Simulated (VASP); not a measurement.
# Bi2Te3 (Tellurobismuthite): Bi into a neighbouring Bi vacancy, part 3 of 5

Wanted: the minimum-energy path in Bi2Te3 (Tellurobismuthite) for this move: Bi into a neighbouring Bi vacancy. The start is a cell from a database of measured crystal structures.

VASP 6.6.1, plane waves and PAW; the level of theory is named at each step.

So far. Step 2 (Relax the host): An edge changed by 4 % against the database cell. Without a dispersion term, weakly bound directions of a crystal swell by this much or more. Step 3 (Relax the host again, on a new basis): The start already met the threshold, so nothing moved.

### 5. Going on with the relaxation

Level of this step: PBE, spin-polarised, with small moments to start from; plane waves and PAW (Bi, Te) (VASP).

The relaxation goes on from where it stopped.

File INCAR:

```
SYSTEM = Bi7Te12
PREC = Normal
ENCUT = 280
EDIFF = 1E-05
NELM = 120
ISMEAR = 0
SIGMA = 0.05
LREAL = Auto
ALGO = Fast
GGA = PE
NBANDS = 82
ISPIN = 2
MAGMOM = 0 0 0 0 0 0 0 0 0.6 0.6 0 0 0 0.6 0 0 0 0 0
LORBIT = 11
LWAVE = .FALSE.
LCHARG = .FALSE.
NCORE = 3
IBRION = 2
NSW = 60
ISIF = 2
EDIFFG = -0.05
POTIM = 0.25
MAXMIX = 40
ISYM = 0
```

File POSCAR:

```
Bi7Te12
1.0
    2.2223648281      1.2830829317     10.6030832330
   -4.4447296562      2.5661658634     21.2061664660
    0.0000000000     -5.1323317270     21.2061664660
Bi Te
7 12
Direct
    0.5871564897      0.2915810653      0.8078200694
    0.5973262672      0.8032323993      0.2929598319
    0.5915099297      0.8008608475      0.8010473623
    0.4121078124      0.2010095970      0.1956934073
    0.4167992492      0.1949682390      0.7024069881
    0.4096155766      0.7001492308      0.2010321882
    0.3987371596      0.6886717917      0.6942961630
    0.7976516199      0.3934142343      0.3922710194
    0.7807359906      0.4035433260      0.8864000677
    0.7794136359      0.8864108666      0.4057069851
    0.7696308469      0.9163544420      0.9073836360
    0.2593920751      0.0832037567      0.0832740112
    0.2004125668      0.1054622188      0.6114967159
    0.2031161694      0.6066592199      0.1105162027
    0.2020492210      0.6090438619      0.6108372216
    0.9949018350      0.0012788671      0.0022084797
    0.9960017500      0.0074947212      0.4950081740
    0.9969831898      0.4953330617      0.0060078924
    0.9948883047      0.5104708674      0.4985894503
```

File KPOINTS:

```
Automatic mesh
0
Gamma
3 2 2
0 0 0
```

PAW data sets: Bi and Te (PBE family, release 64).

Launch:

```bash
$ mpirun -np 3 vasp_std
```

What it wrote:

```text
[... set-up lines as in an earlier step ...]
 entering main loop
       N       E                     dE             d eps       ncg     rms          rms(c)
DAV:   1     0.366766420681E+03    0.36677E+03   -0.25273E+04  2624   0.621E+02
DAV:   2    -0.311496439395E+02   -0.39792E+03   -0.38010E+03  3288   0.130E+02
DAV:   3    -0.671041779438E+02   -0.35955E+02   -0.35328E+02  3056   0.412E+01
DAV:   4    -0.684688313372E+02   -0.13647E+01   -0.13624E+01  3448   0.863E+00
DAV:   5    -0.684910687557E+02   -0.22237E-01   -0.22235E-01  3376   0.128E+00    0.149E+01
RMM:   6    -0.671445788306E+02    0.13465E+01   -0.19910E+00  2624   0.232E+00    0.953E+00
RMM:   7    -0.671689965060E+02   -0.24418E-01   -0.55420E-01  2624   0.147E+00    0.358E+00
RMM:   8    -0.671686611772E+02    0.33533E-03   -0.88473E-02  2624   0.781E-01    0.133E+00
RMM:   9    -0.671685821275E+02    0.79050E-04   -0.20494E-02  2774   0.374E-01    0.365E-01
RMM:  10    -0.671693068102E+02   -0.72468E-03   -0.39436E-03  3001   0.165E-01    0.233E-01
RMM:  11    -0.671696590585E+02   -0.35225E-03   -0.80775E-04  2627   0.793E-02    0.752E-02
RMM:  12    -0.671697698700E+02   -0.11081E-03   -0.27380E-04  2649   0.446E-02    0.445E-02
RMM:  13    -0.671698321375E+02   -0.62268E-04   -0.94910E-05  2642   0.256E-02    0.355E-02
RMM:  14    -0.671699264979E+02   -0.94360E-04   -0.11653E-04  2606   0.252E-02    0.214E-02
RMM:  15    -0.671699849341E+02   -0.58436E-04   -0.86945E-05  2558   0.213E-02    0.174E-02
RMM:  16    -0.671700196516E+02   -0.34718E-04   -0.48697E-05  2324   0.164E-02    0.135E-02
RMM:  17    -0.671700741792E+02   -0.54528E-04   -0.22896E-04  2736   0.314E-02    0.897E-03
RMM:  18    -0.671700785875E+02   -0.44084E-05   -0.15454E-05  1759   0.111E-02
   1 F= -.67170079E+02 E0= -.67164649E+02  d E =-.671701E+02  mag=     0.0144
 curvature:   0.00 expect dE= 0.000E+00 dE for cont linesearch  0.000E+00
 trial: gam= 0.00000 g(F)=  0.334E-01 g(S)=  0.000E+00 ort = 0.000E+00 (trialstep = 0.100E+01)
 search vector abs. value=  0.334E-01
 bond charge predicted
       N       E                     dE             d eps       ncg     rms          rms(c)
DAV:   1    -0.671993128214E+02   -0.29239E-01   -0.24367E-01  2910   0.117E+00    0.214E-01
RMM:   2    -0.672006050638E+02   -0.12922E-02   -0.19441E-02  2624   0.317E-01    0.941E-02
RMM:   3    -0.672007558592E+02   -0.15080E-03   -0.15634E-03  2624   0.113E-01    0.568E-02
RMM:   4    -0.672007572745E+02   -0.14154E-05   -0.23842E-04  2627   0.475E-02    0.284E-02
RMM:   5    -0.672007634798E+02   -0.62053E-05   -0.99969E-05  2686   0.277E-02
   2 F= -.67200763E+02 E0= -.67195479E+02  d E =-.306849E-01  mag=    -0.0037
[... from here on, the cycles between the ionic steps are left out ...]
   3 F= -.67260644E+02 E0= -.67255659E+02  d E =-.905653E-01  mag=     0.0025
   4 F= -.67241971E+02 E0= -.67237102E+02  d E =-.718927E-01  mag=    -0.0005
   5 F= -.67274829E+02 E0= -.67269973E+02  d E =-.104750E+00  mag=    -0.0006
   6 F= -.67295737E+02 E0= -.67291167E+02  d E =-.209082E-01  mag=     0.0103
   7 F= -.67336865E+02 E0= -.67332783E+02  d E =-.620365E-01  mag=     0.0052
   8 F= -.67321924E+02 E0= -.67317032E+02  d E =-.470955E-01  mag=    -0.0064
   9 F= -.67346511E+02 E0= -.67342365E+02  d E =-.716820E-01  mag=     0.0006
  10 F= -.67369680E+02 E0= -.67365859E+02  d E =-.231691E-01  mag=     0.0057
  11 F= -.67379836E+02 E0= -.67376007E+02  d E =-.333251E-01  mag=     0.0022
 curvature:  -8.20 expect dE=-0.209E-01 dE for cont linesearch -0.838E-04
 trial: gam= 0.34303 g(F)=  0.254E-02 g(S)=  0.000E+00 ort = 0.357E-03 (trialstep = 0.528E+01)
 search vector abs. value=  0.425E-02
 bond charge predicted
       N       E                     dE             d eps       ncg     rms          rms(c)
DAV:   1    -0.673844860597E+02   -0.46503E-02   -0.10383E+00  2668   0.230E+00    0.343E-01
RMM:   2    -0.673890658759E+02   -0.45798E-02   -0.59100E-02  2624   0.572E-01    0.290E-01
RMM:   3    -0.673894035393E+02   -0.33766E-03   -0.47623E-03  2624   0.201E-01    0.118E-01
RMM:   4    -0.673894159767E+02   -0.12437E-04   -0.77084E-04  2624   0.857E-02    0.720E-02
RMM:   5    -0.673894193100E+02   -0.33333E-05   -0.25662E-04  2675   0.457E-02    0.108E-01
RMM:   6    -0.673894254162E+02   -0.61061E-05   -0.65797E-05  2637   0.229E-02
  12 F= -.67389425E+02 E0= -.67385325E+02  d E =-.958948E-02  mag=     0.0054
 trial-energy change:   -0.009589  1 .order   -0.009783   -0.014082   -0.005485
 step:   9.7818(harm=  8.6539)  dis= 0.02737  next Energy=   -67.391641 (dE=-0.118E-01)
 reached required accuracy - stopping structural energy minimisation
```

The job ended after 32 min (3 MPI ranks of Intel Xeon 6975P-C (Granite Rapids), shared host; peak memory 1.7 GiB; 1.6 h of CPU time).

OUTCAR, selected parts (step 5):

```text
 Found      8 irreducible k-points:

   k-points           NKPTS =      8   k-points in BZ     NKDIM =      8   number of bands    NBANDS=     82

   dimension x,y,z NGX =    48 NGY =   90 NGZ =   90
   dimension x,y,z NGXF=    96 NGYF=  180 NGZF=  180

   ENCUT  =  280.0 eV  20.58 Ry    4.54 a.u.  14.88 29.77 29.77*2*pi/ulx,y,z

   NELECT =     107.0000    total number of electrons

 E-fermi :   4.1194

 spin component 1
 k-point     1 :       0.0000    0.0000    0.0000
  band No.  band energies     occupation
    ...
     48       3.5845      1.00000
     49       3.6057      1.00000
     50       3.7219      1.00000
     51       3.7388      1.00000
     52       3.8186      1.00000
     53       4.1856      0.03045
     54       4.1957      0.01536
     55       4.9245      0.00000
     56       5.1057      0.00000
     57       5.2764      0.00000
    ...

 k-point     2 :       0.3333    0.0000   -0.0000
  band No.  band energies     occupation
    ...
     49       3.7226      1.00000
     50       3.8129      1.00000
     51       3.8928      1.00000
     52       3.9807      0.99996
     53       4.0174      0.99803
     54       4.1579      0.13776
     55       4.6767      0.00000
     56       5.3726      0.00000
     57       5.3860      0.00000
     58       5.4057      0.00000
    ...

 k-point     3 :      -0.0000    0.5000   -0.0000
  band No.  band energies     occupation
    ...
     50       3.7159      1.00000
     51       3.7941      1.00000
     52       3.8698      1.00000
     53       4.0309      0.99380
     54       4.0605      0.95197
     55       4.8387      0.00000
     56       5.3512      0.00000
     57       5.4253      0.00000
     58       5.6268      0.00000
     59       5.9010      0.00000
    ...

 k-point     4 :       0.0000    0.0000    0.5000
  band No.  band energies     occupation
    ...
     50       3.7128      1.00000
     51       3.7908      1.00000
     52       3.8694      1.00000
     53       4.0293      0.99459
     54       4.0647      0.93879
     55       4.8355      0.00000
     56       5.3442      0.00000
     57       5.4345      0.00000
     58       5.6257      0.00000
     59       5.9026      0.00000
    ...

  Total       -3.3821204     -2.9606552     -6.9824493     -0.4154155      0.2799744      0.6354015
  in kB       -7.4676877     -6.5370969    -15.4171777     -0.9172332      0.6181806      1.4029600
  external PRESSURE =      -9.8073208 kB  Pullay stress =       0.0000000 kB

  energy-cutoff  :      280.00
  volume of cell :      725.63
      direct lattice vectors                 reciprocal lattice vectors
     2.222364828  1.283082932 10.603083233     0.224985562  0.129895475  0.031437397
    -4.444729656  2.566165863 21.206166466    -0.112492781  0.064947737  0.015718698
     0.000000000 -5.132331727 21.206166466     0.000000000 -0.129895475  0.015718698

 POSITION                                       TOTAL-FORCE (eV/Angst)
 -----------------------------------------------------------------------------------
      0.08134     -2.57378     29.60408         0.041977      0.017002     -0.000794
     -2.16672      1.34378     29.62838         0.029779      0.035309     -0.012257
     -2.26015     -1.31167     40.33666         0.017104      0.009399     -0.003492
     -0.01957     -0.01327     12.64296        -0.031049     -0.014503      0.002773
     -0.02510     -2.60665     23.41865        -0.009156     -0.016875      0.023116
     -2.27224      1.28376     23.40162        -0.028594     -0.015114      0.028121
     -2.14722     -1.23838     33.46938         0.007553      0.018241     -0.001907
     -0.00662      0.00490     25.05850        -0.021319     -0.020202      0.003601
     -0.09230     -2.55214     35.57502        -0.032138     -0.020650      0.013907
     -2.25952      1.20957     35.58197        -0.025364     -0.024823     -0.011266
     -2.45638     -1.41997     46.76823         0.017497      0.016956      0.020302
      0.23314      0.12670      6.30808         0.025527      0.007183     -0.010873
      0.01425     -2.45685     17.51055        -0.005198      0.014334      0.023466
     -2.08940      1.22035     17.53514        -0.009485     -0.007110      0.034822
     -2.23365     -1.29008     28.02081         0.006472      0.008511     -0.016405
      2.20427      1.28312     10.63309        -0.007997     -0.016174      0.000851
      2.15833     -1.29004     21.23231         0.016572      0.009396     -0.028549
     -0.03793      2.52545     21.23068         0.003925     -0.005751     -0.020921
     -2.20300     -1.26886     21.26748         0.003894      0.004870     -0.044495
 -----------------------------------------------------------------------------------
    total drift:                                0.005222      0.003270      0.009978

  FREE ENERGIE OF THE ION-ELECTRON SYSTEM (eV)
  ---------------------------------------------------
  free  energy   TOTEN  =       -67.3894254162 eV

  energy  without entropy=      -67.3812255019  energy(sigma->0) =      -67.38532546

 total charge
# of ion       s       p       d       tot
------------------------------------------
    1        1.794   1.590   0.104   3.488
    2        1.794   1.585   0.104   3.483
    3        1.797   1.584   0.118   3.499
    4        1.802   1.568   0.120   3.490
    5        1.798   1.573   0.110   3.481
    6        1.798   1.571   0.110   3.480
    7        1.797   1.628   0.111   3.537
    8        1.402   1.905   0.020   3.326
    9        1.400   1.918   0.019   3.336
   10        1.400   1.916   0.019   3.335
   11        1.413   1.843   0.027   3.283
   12        1.415   1.837   0.028   3.280
   13        1.402   1.898   0.017   3.317
   14        1.402   1.898   0.016   3.316
   15        1.403   1.903   0.020   3.325
   16        1.384   1.956   0.018   3.358
   17        1.388   1.947   0.016   3.351
   18        1.388   1.947   0.016   3.352
   19        1.397   1.913   0.020   3.330
--------------------------------------------------
tot         29.373  33.979   1.014  64.366

 magnetization (x)
# of ion       s       p       d       tot
------------------------------------------
    1        0.000  -0.000   0.000  -0.000
    2        0.000  -0.000   0.000  -0.000
    3        0.000  -0.000   0.000  -0.000
    4       -0.000  -0.000  -0.000  -0.000
    5        0.000  -0.000   0.000  -0.000
    6        0.000  -0.000   0.000  -0.000
    7        0.000  -0.000   0.000  -0.000
    8       -0.000  -0.000  -0.000  -0.000
    9        0.000   0.000  -0.000   0.000
   10        0.000   0.000   0.000   0.000
   11        0.000   0.000   0.000   0.000
   12        0.000   0.000  -0.000   0.000
   13        0.000   0.001   0.000   0.001
   14        0.000   0.001   0.000   0.001
   15       -0.000  -0.000  -0.000  -0.000
   16       -0.000  -0.000  -0.000  -0.000
   17       -0.000   0.000  -0.000   0.000
   18       -0.000   0.000  -0.000   0.000
   19       -0.000   0.000  -0.000   0.000
--------------------------------------------------
tot          0.000   0.002   0.000   0.002

[... 1 part as in an earlier step ...]

[... 11 further parts left out ...]
```

Step by step:

| step | energy less that of the first step (eV) | largest force (eV/Å) |
| --- | --- | --- |
| 1 | 0.0000 | 0.4785 |
| 2 | -0.0307 | 0.3756 |
| 3 | -0.0906 | 0.2670 |
| 4 | -0.0719 | 0.4967 |
| 5 | -0.1047 | 0.2651 |
| 6 | -0.1257 | 0.2384 |
| 7 | -0.1668 | 0.1720 |
| 8 | -0.1518 | 0.3634 |
| 9 | -0.1764 | 0.2061 |
| 10 | -0.1996 | 0.1234 |
| 11 | -0.2098 | 0.1318 |
| 12 | -0.2193 | 0.0478 |

The atoms that moved most (Å):

| atom | dx | dy | dz | length |
| --- | --- | --- | --- | --- |
| Te13 | 0.038 | 0.154 | 0.182 | 0.241 |
| Te14 | 0.156 | -0.030 | 0.173 | 0.235 |
| Bi4 | -0.042 | -0.053 | -0.139 | 0.155 |
| Te11 | -0.094 | -0.102 | -0.067 | 0.154 |
| Bi1 | 0.072 | 0.071 | 0.064 | 0.120 |
| Te19 | 0.077 | -0.013 | -0.077 | 0.110 |
| Bi7 | 0.028 | 0.046 | -0.086 | 0.101 |
| Te10 | -0.052 | 0.017 | -0.083 | 0.099 |

Final coordinates:

```
Bi Te
1.0
     2.22236    1.28308   10.60308
    -4.44473    2.56617   21.20617
     0.00000   -5.13233   21.20617
Bi Te
7 12
Direct
  0.61465 0.28903 0.79966
  0.61851 0.79674 0.29117
  0.58920 0.80310 0.80442
  0.39134 0.20007 0.20045
  0.39198 0.20164 0.70670
  0.39122 0.70683 0.20109
  0.40824 0.68721 0.68696
  0.78692 0.39495 0.39325
  0.76611 0.40382 0.89070
  0.76736 0.89204 0.40218
  0.73317 0.91924 0.91958
  0.26722 0.08116 0.08270
  0.23456 0.11407 0.59438
  0.23969 0.58993 0.11711
  0.21079 0.60793 0.60803
  0.99688 0.00251 0.00047
  0.98551 0.00716 0.50131
  0.98695 0.50201 0.00567
  0.00813 0.49971 0.49912
```

This step gave:

```
electronic cycles                                 : 100
electrons                                         : 107
free energy (TOTEN)                               : -67.3894 eV
energy at zero smearing                           : -67.3853 eV
Fermi energy                                      : 4.119 eV
moment of the cell, from the last line of the log : 0.0054 μB
labelled metallic, from the levels on this mesh   : yes
```

Spin moment in the PAW sphere by atom:

| atom | spin moment in the PAW sphere (μB) |
| --- | --- |
| Bi1 | 0.0000 |
| Bi2 | 0.0000 |
| Bi3 | 0.0000 |
| Bi4 | 0.0000 |
| Bi5 | 0.0000 |
| Bi6 | 0.0000 |
| Bi7 | 0.0000 |
| Te8 | 0.0000 |
| Te9 | 0.0000 |
| Te10 | 0.0000 |
| Te11 | 0.0000 |
| Te12 | 0.0000 |
| Te13 | 0.0010 |
| Te14 | 0.0010 |
| Te15 | 0.0000 |
| Te16 | 0.0000 |
| Te17 | 0.0000 |
| Te18 | 0.0000 |
| Te19 | 0.0000 |

The run ended after 12 ionic steps, 0.219 eV below its first step, once the forces on the free atoms met EDIFFG = -0.05.

(Part 3 of 5 ends here.)

[Lines on the potential files, build, host, timing and source positions are cut from VASP's logs without a mark.]

[Logs are printed without paths, hosts, clocks, repeated set-up lines and the standing remarks that a program may print on its own settings, such as how far it seeks lower states.]

[Hosts, paths, dates, database ids (printed as entryN), source tags and the programs' standing remarks are cut or masked in the printed files.]

[Runs that stopped without an error message from VASP are left out.]
